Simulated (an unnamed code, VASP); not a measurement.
# Ba6Al18Si19O71 (glassy 56SiO2-26Al2O3-18BaO (mol %)) in two plane-wave programs

One calculation is typed for both programs; each brings its own data sets. How far apart do they land? Of the first pair: The structure shown is the start of the unnamed-code relaxation below; VASP solves that cell, so the two are compared at the walk's first step.

Method: plane waves, with VASP 6.6.1 beside it; RPBE, in the unnamed code.

## Step 1: The starting structure

The cell holds 114 atoms: 19 Si, 18 Al, 6 Ba and 71 O. Cell: a = 11.541 Å, b = 11.541 Å, c = 11.541 Å, α = 90.0°, β = 90.0°, γ = 90.0°. As first built, before any earlier steps moved the atoms or strained the cell (in the runner's words): 114 atoms (19 Si, 18 Al, 6 Ba, 71 O) placed at random at 3.09 g/cm^3, melted at 4000 K for 10 ps at fixed volume with the Morse and Coulomb pair potential with partial charges (Pedone, Malavasi, Menziani, Cormack and Segre, J. Phys. Chem. B 110, 11780 (2006)). Quenched from 4000 K to 300 K at 20 K/ps and fixed volume, held 10 ps at zero pressure, then minimised at fixed cell.

## Step 2: unnamed code: relaxation, RPBE

The unnamed code runs on its default PAW (the set named soft_2) files.

The two programs are compared at the cell with which this relaxation starts, whose forces are those of its first step.

The input, input.yaml:

```yaml
crystal:
  lattice:
    - [11.54074, 0.0, 0.0]
    - [0.0, 11.54074, 0.0]
    - [0.0, 0.0, 11.54074]
  atoms:
    - { symbol: Si, position: [0.40138, 0.95418, 0.17146] }
    - { symbol: Si, position: [0.11097, 0.28009, 0.63142] }
    - { symbol: Si, position: [0.24205, 0.5205, 0.67264] }
    - { symbol: Si, position: [0.65291, 0.69578, 0.1704] }
    - { symbol: Si, position: [0.08679, 0.38684, 0.02089] }
    - { symbol: Si, position: [0.89431, 0.71939, 0.46724] }
    - { symbol: Si, position: [0.31809, 0.41135, 0.29393] }
    - { symbol: Si, position: [0.18729, 0.63058, 0.08313] }
    - { symbol: Si, position: [0.22303, 0.15423, 0.22005] }
    - { symbol: Si, position: [0.97849, 0.93275, 0.79387] }
    - { symbol: Si, position: [0.54341, 0.74658, 0.77439] }
    - { symbol: Si, position: [0.83142, 0.17769, 0.43061] }
    - { symbol: Si, position: [0.85724, 0.08315, 0.97972] }
    - { symbol: Si, position: [0.1359, 0.8391, 0.51617] }
    - { symbol: Si, position: [0.671, 0.30544, 0.8319] }
    - { symbol: Si, position: [0.69242, 0.44156, 0.21182] }
    - { symbol: Si, position: [0.48112, 0.4886, 0.81243] }
    - { symbol: Si, position: [0.48008, 0.7719, 0.34626] }
    - { symbol: Si, position: [0.22403, 0.06623, 0.75086] }
    - { symbol: Al, position: [0.31153, 0.83176, 0.71201] }
    - { symbol: Al, position: [0.92013, 0.32052, 0.83477] }
    - { symbol: Al, position: [0.24894, 0.65439, 0.34622] }
    - { symbol: Al, position: [0.56646, 0.95214, 0.50172] }
    - { symbol: Al, position: [0.65527, 0.18893, 0.59884] }
    - { symbol: Al, position: [0.54601, 0.42027, 0.45113] }
    - { symbol: Al, position: [0.79864, 0.9386, 0.37422] }
    - { symbol: Al, position: [0.4281, 0.65389, 0.54125] }
    - { symbol: Al, position: [0.12918, 0.71712, 0.83719] }
    - { symbol: Al, position: [0.27485, 0.20737, 0.97879] }
    - { symbol: Al, position: [0.61654, 0.09076, 0.28613] }
[... 78 atom lines left out ...]
    - { symbol: O, position: [0.40361, 0.65866, 0.37056] }
    - { symbol: O, position: [0.09828, 0.00364, 0.76526] }
    - { symbol: O, position: [0.26228, 0.79534, 0.8501] }
    - { symbol: O, position: [0.20494, 0.18047, 0.67165] }
    - { symbol: O, position: [0.85798, 0.80417, 0.36066] }
    - { symbol: O, position: [0.60453, 0.74637, 0.29155] }
kpoints:
  mp_grid: { grid: [1, 1, 1] }
hamiltonian:
  xc: rpbe
scf:
  occupations: { method: fixed }
output:
  forces: true
relax:
  f_tol: 0.05
  max_steps: 150
  cell: {}
```

Started as:

```bash
$ dft run input.yaml --threads 4 --pin off --max-ram 8192MiB --backend cpu --events-out ev --progress --plain --runs-dir out
```

Numbers of over 12 decimals in the logs are rounded to 6 here.

Log:

```text
Engine: dft, x86_64-unknown-linux-gnu
Pseudopotentials: kind: paw
Pseudopotential: Si, paw, valence charge 4, recommended cutoff 420 eV (normal), Si.paw
Pseudopotential: Al, paw, valence charge 3, recommended cutoff 420 eV (normal), Al.paw
Pseudopotential: Ba, paw, valence charge 10, recommended cutoff 420 eV (normal), Ba.paw
Pseudopotential: O, paw, valence charge 6, recommended cutoff 420 eV (normal), O.paw
Functional definition: RPBE
  parameter kappa = 0.804
  parameter beta = 0.066725
  exchange = rpbe_x(kappa = kappa, mu = beta*pi^2/3)
  correlation = pbe_c(beta = beta)
Crystal: 114 atoms, lattice volume = 1537.096 Å³
Basis set: ecut = 420 eV, 30047 PW (Γ), exchange–correlation on 160×160×160 points (8 copies of the dense FFT grid, shifted against one another)
Bands: 422, of which v1, the nominal top of the filled ones, is band 308 counted from 1 (307 counted from 0)
Symmetry: 1 space group operations
Space group: P1 (ITA 1), of the structure as read, at distance tolerance 1.2e-4 Å
k-points: 1
Non-local potential: Si, projectors of the file, l = 0: 2, l = 1: 2, l = 2: 2
Non-local potential: Al, projectors of the file, l = 0: 2, l = 1: 2, l = 2: 1
Non-local potential: Ba, projectors of the file, l = 0: 3, l = 1: 2, l = 2: 2, l = 3: 2
Non-local potential: O, projectors of the file, l = 0: 2, l = 1: 2, l = 2: 1
PAW form: soft (Blöchl's): semilocal exchange-correlation on the pseudo side does not see the compensation charge
PAW frozen core: Si, regenerated for the run's functional, and the local potential with it (the file was generated under x = pbe(κ = 0.804, μ = 0.219515), c = pbe(β = 0.066725))
PAW frozen core: Al, regenerated for the run's functional, and the local potential with it (the file was generated under x = pbe(κ = 0.804, μ = 0.219515), c = pbe(β = 0.066725))
PAW frozen core: Ba, regenerated for the run's functional, and the local potential with it (the file was generated under x = pbe(κ = 0.804, μ = 0.219515), c = pbe(β = 0.066725))
PAW frozen core: O, regenerated for the run's functional, and the local potential with it (the file was generated under x = pbe(κ = 0.804, μ = 0.219515), c = pbe(β = 0.066725))
PAW one-centre angular grid: Si, 110 points (default); XC on 64 Gauss nodes
PAW one-centre angular grid: Al, 110 points (default); XC on 64 Gauss nodes
PAW one-centre angular grid: Ba, 194 points (default); XC on 64 Gauss nodes
PAW one-centre angular grid: O, 110 points (default); XC on 64 Gauss nodes
Initial density: superposition of atomic densities (neutral atoms: chi_scale 0, normalization atom), corrected by the library's trained network
Initial wavefunctions: pseudopotential atomic-orbital guess
Functional: x = rpbe, c = pbe(β = 0.066725)
SCF iter   1: F=—  HF=-98175.022502 eV  |F-HF|=—  |Δ(HF+E_count)|=         —  Δρ=4.21e-3  dr2=3.13e-1  ethr=1.77e-3  ⟨swp⟩=7.0  Hψ=1483  notcnv=0  defer=110
preconditioner: auto → Resta (q_TF=auto, 2.343 Å⁻¹)  ε∞=3.2  [insulator: Δε(μ)=3.423 eV  Ē_g=15.673 eV  n_scr=340 (ndim 8)  ℏωp=23.3 eV  f_vac=0.098  ε∞_Penn≈3.2]
SCF iter   2: F=—  HF=-98174.991727 eV  |F-HF|=—  |Δ(HF+E_count)|=   3.08e-2  Δρ=2.12e-3  dr2=4.66e-2  ethr=5.08e-5  ⟨swp⟩=3.0  Hψ=665  notcnv=0  defer=112
SCF iter   3: F=—  HF=-98174.997985 eV  |F-HF|=—  |Δ(HF+E_count)|=   6.26e-3  Δρ=8.32e-4  dr2=1.32e-2  ethr=7.57e-6  ⟨swp⟩=3.0  Hψ=548  notcnv=0  defer=93
automatic band count: iteration 3 solves 403 bands in place of 422: the levels show a gap, and the empty bands left out lie too high to hold charge; the band table lists the bands solved (type scf.n_extra_bands for more)
SCF iter   4: F=—  HF=-98175.000126 eV  |F-HF|=—  |Δ(HF+E_count)|=   2.14e-3  Δρ=2.24e-4  dr2=7.81e-4  ethr=2.15e-6  ⟨swp⟩=3.0  Hψ=556  notcnv=0  defer=93
SCF iter   5: F=—  HF=-98175.000510 eV  |F-HF|=—  |Δ(HF+E_count)|=   3.84e-4  Δρ=1.28e-4  dr2=2.27e-4  ethr=1.27e-7  ⟨swp⟩=2.0  Hψ=556  notcnv=0  defer=93
SCF iter   6: F=—  HF=-98175.000614 eV  |F-HF|=—  |Δ(HF+E_count)|=   1.04e-4  Δρ=2.62e-5  dr2=1.10e-5  ethr=3.68e-8  ⟨swp⟩=2.0  Hψ=554  notcnv=0  defer=93
SCF iter   7: F=—  HF=-98175.001385 eV  |F-HF|=—  |Δ(HF+E_count)|=   7.71e-4  Δρ=1.68e-5  dr2=3.26e-6  ethr=1.79e-9  ⟨swp⟩=2.0  Hψ=707  notcnv=0  defer=93
SCF iter   8: F=—  HF=-98175.001387 eV  |F-HF|=—  |Δ(HF+E_count)|=   1.40e-6  Δρ=6.15e-6  dr2=4.53e-7  ethr=5.30e-10  ⟨swp⟩=2.0  Hψ=614  notcnv=0  defer=93
SCF iter   9: F=-98175.001387 eV  HF=-98175.001387 eV  |F-HF|=3.42e-8  |Δ(HF+E_count)|=   4.04e-7  Δρ=1.53e-6  dr2=3.71e-8  ethr=1.62e-11  ⟨swp⟩=4.0  Hψ=1260  notcnv=0
SCF 1 converged in 9 iterations: F = -98175.001387 eV  dr2 = 3.71e-8
  greatest PAW one-centre occupation: 0.955 electrons in one spin orbital (limit 2), on the Ba atom at site 40 (counted from 0), in its partial waves of l = 0
[...]
- { symbol: Si, position: [0.189104, 0.640162, 0.060709] }
    - { symbol: Si, position: [0.231288, 0.144136, 0.231412] }
    - { symbol: Si, position: [0.973675, 0.920991, 0.799252] }
    - { symbol: Si, position: [0.526441, 0.758869, 0.761975] }
    - { symbol: Si, position: [0.836347, 0.195611, 0.422424] }
    - { symbol: Si, position: [0.858037, 0.074810, 0.983818] }
    - { symbol: Si, position: [0.121029, 0.823573, 0.507446] }
    - { symbol: Si, position: [0.675156, 0.321281, 0.821823] }
    - { symbol: Si, position: [0.691761, 0.440302, 0.205652] }
    - { symbol: Si, position: [0.484741, 0.498891, 0.814060] }
    - { symbol: Si, position: [0.472377, 0.786896, 0.355554] }
    - { symbol: Si, position: [0.214228, 0.061748, 0.761201] }
    - { symbol: Al, position: [0.301425, 0.839066, 0.698923] }
    - { symbol: Al, position: [0.917218, 0.296530, 0.843730] }
    - { symbol: Al, position: [0.244119, 0.658924, 0.320661] }
    - { symbol: Al, position: [0.573866, 0.981459, 0.491474] }
    - { symbol: Al, position: [0.659486, 0.215027, 0.575096] }
    - { symbol: Al, position: [0.543079, 0.428633, 0.435064] }
    - { symbol: Al, position: [0.805058, 0.942622, 0.384060] }
    - { symbol: Al, position: [0.413382, 0.640455, 0.538114] }
    - { symbol: Al, position: [0.127096, 0.714675, 0.840360] }
    - { symbol: Al, position: [0.283027, 0.196011, 0.994930] }
    - { symbol: Al, position: [0.627030, 0.097859, 0.284054] }
    - { symbol: Al, position: [0.682048, 0.929738, 0.119262] }
    - { symbol: Al, position: [0.470344, 0.502749, 0.082947] }
    - { symbol: Al, position: [0.559045, 0.254790, 0.068213] }
    - { symbol: Al, position: [0.062183, 0.080704, 0.438582] }
    - { symbol: Al, position: [0.758112, 0.865334, 0.638730] }
    - { symbol: Al, position: [0.906950, 0.268505, 0.175187] }
    - { symbol: Al, position: [0.347458, 0.797112, 0.952530] }
    - { symbol: Ba, position: [0.540545, 0.064996, 0.829445] }
    - { symbol: Ba, position: [0.736600, 0.515410, 0.599001] }
    - { symbol: Ba, position: [0.883815, 0.563061, 1.013440] }
    - { symbol: Ba, position: [0.040939, 0.430640, 0.411192] }
    - { symbol: Ba, position: [0.383942, 0.184830, 0.494727] }
    - { symbol: Ba, position: [0.088736, 0.934182, 0.105696] }
    - { symbol: O, position: [0.256029, 0.275854, 0.282527] }
    - { symbol: O, position: [0.737948, 0.00565543, 1.006034] }
    - { symbol: O, position: [0.414068, 0.386577, 0.376715] }
    - { symbol: O, position: [0.706431, 0.155037, 0.401454] }
    - { symbol: O, position: [0.991107, 0.380542, 0.946748] }
    - { symbol: O, position: [0.0024985, 0.276469, 0.724080] }
    - { symbol: O, position: [0.556737, 0.093420, 0.594451] }
    - { symbol: O, position: [0.948902, 0.972023, 0.933929] }
    - { symbol: O, position: [0.201451, 0.691399, 0.186918] }
    - { symbol: O, position: [0.496985, 0.849490, 0.476000] }
    - { symbol: O, position: [0.308262, 0.657743, -0.00800253] }
    - { symbol: O, position: [0.905268, 0.130215, 0.103365] }
    - { symbol: O, position: [0.039886, 0.336058, 0.151529] }
    - { symbol: O, position: [0.519697, 0.641001, 0.116830] }
    - { symbol: O, position: [0.123022, 0.516110, 0.061789] }
    - { symbol: O, position: [0.00607168, 0.786884, 0.806506] }
    - { symbol: O, position: [0.535829, 0.560030, 0.517546] }
    - { symbol: O, position: [0.425015, 0.749564, 0.665490] }
    - { symbol: O, position: [0.094970, 0.713331, 0.992072] }
    - { symbol: O, position: [0.786914, 0.730272, 0.573395] }
    - { symbol: O, position: [0.858837, 0.169520, 0.891882] }
    - { symbol: O, position: [0.536656, 0.964585, 0.137271] }
    - { symbol: O, position: [0.342700, 0.061576, 0.237698] }
    - { symbol: O, position: [0.152659, 0.747821, 0.394671] }
[...]
- { symbol: O, position: [0.289022, 0.568528, 0.575278] }
    - { symbol: O, position: [0.180433, 0.388942, 0.636125] }
    - { symbol: O, position: [0.383835, 0.679235, 0.391307] }
    - { symbol: O, position: [0.088419, -0.00274514, 0.760141] }
    - { symbol: O, position: [0.250582, 0.808246, 0.837918] }
    - { symbol: O, position: [0.209914, 0.176872, 0.686592] }
    - { symbol: O, position: [0.870064, 0.809341, 0.373588] }
    - { symbol: O, position: [0.593627, 0.743633, 0.299396] }
```

Wall time 5.7 min (4 threads of Intel Xeon Platinum 8223CL at 3.00GHz (Skylake/Cascade Lake), shared host); peak memory 2.1 GiB.

In the SCF lines HF is the Harris–Foulkes energy and dr2 the Hartree energy of the density residual, in eV; the loop may stop once dr2 is under the threshold and the program's other checks hold. Hψ counts applications of the Hamiltonian.

## Step 3: VASP: single point, RPBE, start cell, pair 1

The same cell, functional and mesh now go to VASP, with its own data sets.

Lines of VASP's logs that name or quote its potential files are left out.

The input, INCAR:

```
SYSTEM = Ba6Al18Si19O71
PREC = Accurate
ENCUT = 520
EDIFF = 1E-06
NELM = 120
ISMEAR = 0
SIGMA = 0.01
LREAL = Auto
ALGO = Normal
GGA = RP
NBANDS = 400
LORBIT = 11
LWAVE = .FALSE.
LCHARG = .FALSE.
ISIF = 2
LASPH = .TRUE.
GGA_COMPAT = .FALSE.
EFERMI = MIDGAP
NCORE = 4
```

The input, POSCAR:

```
Ba6Al18Si19O71
1.0
   11.5407400000      0.0000000000      0.0000000000
    0.0000000000     11.5407400000      0.0000000000
    0.0000000000      0.0000000000     11.5407400000
Si Al Ba O
19 18 6 71
Direct
    0.4013780745      0.9541762487      0.1714621419
    0.1109720867      0.2800860257      0.6314239815
    0.2420468705      0.5205038845      0.6726431754
    0.6529130714      0.6957786069      0.1703963524
    0.0867881956      0.3868382790      0.0208912080
    0.8943100702      0.7193906110      0.4672404023
    0.3180905211      0.4113514385      0.2939326248
    0.1872930159      0.6305834808      0.0831315843
    0.2230272929      0.1542275452      0.2200465481
    0.9784901142      0.9327478134      0.7938659046
    0.5434140272      0.7465812418      0.7743870844
    0.8314198223      0.1776922450      0.4306136348
    0.8572413901      0.0831489142      0.9797205379
    0.1359011641      0.8390969730      0.5161714067
    0.6709968338      0.3054396858      0.8318963949
    0.6924166041      0.4415574738      0.2118235053
    0.4811216612      0.4885995179      0.8124262396
    0.4800818665      0.7719002421      0.3462602918
    0.2240324277      0.0662262559      0.7508617298
    0.3115311496      0.8317577556      0.7120080688
    0.9201316380      0.3205167086      0.8347731601
    0.2489441752      0.6543861139      0.3462169670
    0.5664628091      0.9521399841      0.5017182607
    0.6552699394      0.1889306925      0.5988437483
    0.5460135139      0.4202676778      0.4511322498
    0.7986402952      0.9385966584      0.3742221036
    0.4281007977      0.6538922114      0.5412477883
    0.1291771585      0.7171203926      0.8371906827
    0.2748523925      0.2073697181      0.9787933876
    0.6165375877      0.0907567452      0.2861341647
[... 78 atom lines left out ...]
    0.4036136331      0.6586579370      0.3705568274
    0.0982779267      0.0036392814      0.7652628861
    0.2622795419      0.7953389471      0.8501014666
    0.2049435305      0.1804736958      0.6716467055
    0.8579779113      0.8041685369      0.3606614481
    0.6045279592      0.7463732828      0.2915497620
```

The input, KPOINTS:

```
Automatic mesh
0
Gamma
1 1 1
0 0 0
```

The projector-augmented-wave data sets are Si, Al, Ba_sv and O (PBE family, release 64).

Started as:

```bash
$ mpirun -np 16 vasp_gam
```

Log:

```text
[banner, memory and clock lines left out]
running   16 mpi-ranks, on    1 nodes
[...]
|                                                                             |
|               ----> ADVICE to this user running VASP <----                  |
|                                                                             |
|     You enforced a specific xc type in the INCAR file but a different       |
|     [... a line on the potential file left out ...]
|     I HOPE YOU KNOW WHAT YOU ARE DOING!                                     |
|                                                                             |

 LDA part: xc-table for (Slater+PW92), standard interpolation
 POSCAR, INCAR and KPOINTS ok, starting setup
[...]
entering main loop
       N       E                     dE             d eps       ncg     rms          rms(c)
DAV:   1     0.572765512446E+04    0.57277E+04   -0.36123E+05   808   0.151E+03
DAV:   2    -0.425732555922E+03   -0.61534E+04   -0.59362E+04   984   0.367E+02
DAV:   3    -0.931591551004E+03   -0.50586E+03   -0.50230E+03   960   0.111E+02
DAV:   4    -0.944367271658E+03   -0.12776E+02   -0.12729E+02   968   0.176E+01
[...]
DAV:  18    -0.815633846492E+03   -0.11660E-06   -0.11682E-05   912   0.685E-03    0.132E-02
DAV:  19    -0.815633847816E+03   -0.13247E-05   -0.10172E-05   888   0.770E-03    0.500E-03
DAV:  20    -0.815633848692E+03   -0.87586E-06   -0.44233E-06   840   0.492E-03
   1 F= -.81563385E+03 E0= -.81563385E+03  d E =0.000000E+00
```

Hardware: 16 MPI ranks of Intel Xeon 6975P-C (Granite Rapids), shared host.

From OUTCAR (step 3):

```text
  Total      105.8542373     88.4293141    117.9924257     -5.2183239     -2.9410652     11.4383802
  in kB      110.3361584     92.1734553    122.9882837     -5.4392703     -3.0655914     11.9226869
  external PRESSURE =     108.4992991 kB  Pullay stress =       0.0000000 kB

 POSITION                                       TOTAL-FORCE (eV/Angst)
 -----------------------------------------------------------------------------------
      4.63220     11.01190      1.97880         0.691611     -0.414041     -0.143283
      1.28070      3.23240      7.28710         0.283046     -0.551421      0.247233
[...]
9.32280      8.41970      6.67040        -0.683335     -0.972215      1.182461
     10.15700      2.25240     10.45270        -0.224999      0.637628     -1.003067
      6.13740     11.19240      1.43040         0.554113      0.673975     -0.901321
      3.83820      0.71680      2.63650         0.333933      0.160388      1.162449
      2.42860      9.00120      4.81480         0.639180     -0.340783     -1.369731
      1.86800      6.82810      8.79770        -1.023443     -0.397799      0.162431
      7.59880      5.02770      3.99140         0.311541      0.119214      1.599046
      8.41460      6.68810      2.09790         2.224633     -0.249959     -0.256866
      9.04460      4.46250      9.38240         1.187547      1.746031     -0.481303
      4.20220      5.66930      8.53780        -0.286287     -0.889307     -0.321439
      7.36730      3.11230     11.06470         0.131695     -0.943782      0.881152
[...]
-----------------------------------------------------------------------------------
    total drift:                                0.014237     -0.010103     -0.005319

  FREE ENERGIE OF THE ION-ELECTRON SYSTEM (eV)
  ---------------------------------------------------
  free  energy   TOTEN  =      -815.6338486923 eV

  energy  without entropy=     -815.6338486923  energy(sigma->0) =     -815.63384869

[... 3 further parts left out ...]
[key lines of the parts left out:]
E-fermi :   4.5093
```

Harder data sets than Ba_sv exist (the GW ones), and pressures, volumes and forces can shift noticeably with them.

## Step 4: Differences

Known differences besides the potentials themselves: fixed occupations in the unnamed code, narrow Gaussian smearing in VASP; the cutoff is 420 eV in the unnamed code and 520 eV in VASP (PREC = Accurate, projectors in real space); the unnamed code makes its cores anew for this functional, VASP keeps those of its PBE data sets. Total energies have different zeros and are not compared.

Forces on 8 of the 114 atoms, those with the largest forces and the largest differences (eV/Å; atoms numbered as in POSCAR):

```
atom         unnamed x, y, z            VASP x, y, z
 Si4   -2.332, -0.826, 0.338   -2.300, -0.811, 0.356
 O48   -1.537, 1.820, -0.885   -1.511, 1.742, -0.907
 O70   2.256, -0.218, -0.276   2.225, -0.250, -0.257
 O74    1.952, 1.719, -1.464    1.890, 1.624, -1.496
 O77  -1.472, -1.008, -1.496  -1.436, -0.967, -1.556
 O83    -1.579, 0.011, 0.968    -1.436, 0.090, 0.964
 O97   0.250, -3.428, -0.625   0.218, -3.296, -0.600
O104     0.115, 1.408, 2.918     0.098, 1.399, 2.949
```

The forces differ by 28 meV/Å r.m.s., which is 3.5 % of the r.m.s. force of 0.817 eV/Å (both taken over all components).

## Step 5: unnamed code: relaxation, RPBE

This run makes the geometry at which the two programs are then compared. The cell compared in this pair holds 1674.82 Å³, against 1537.10 Å³ for the pair before.

The structure compared here is the end of the unnamed-code relaxation.

This is the run of step 2 again, met here at its other cell.

(Part 1 of 2 ends here.)

[Lines on the potential files, build, host, timing and source positions are cut from VASP's logs without a mark.]

[Logs are printed without paths, hosts, clocks, repeated set-up lines and the standing remarks that a program may print on its own settings, such as how far it seeks lower states.]

[Hosts, paths, dates, database ids (printed as entryN), source tags and the programs' standing remarks are cut or masked in the printed files.]

[VASP runs that did not converge can be left out without a line of their own.]
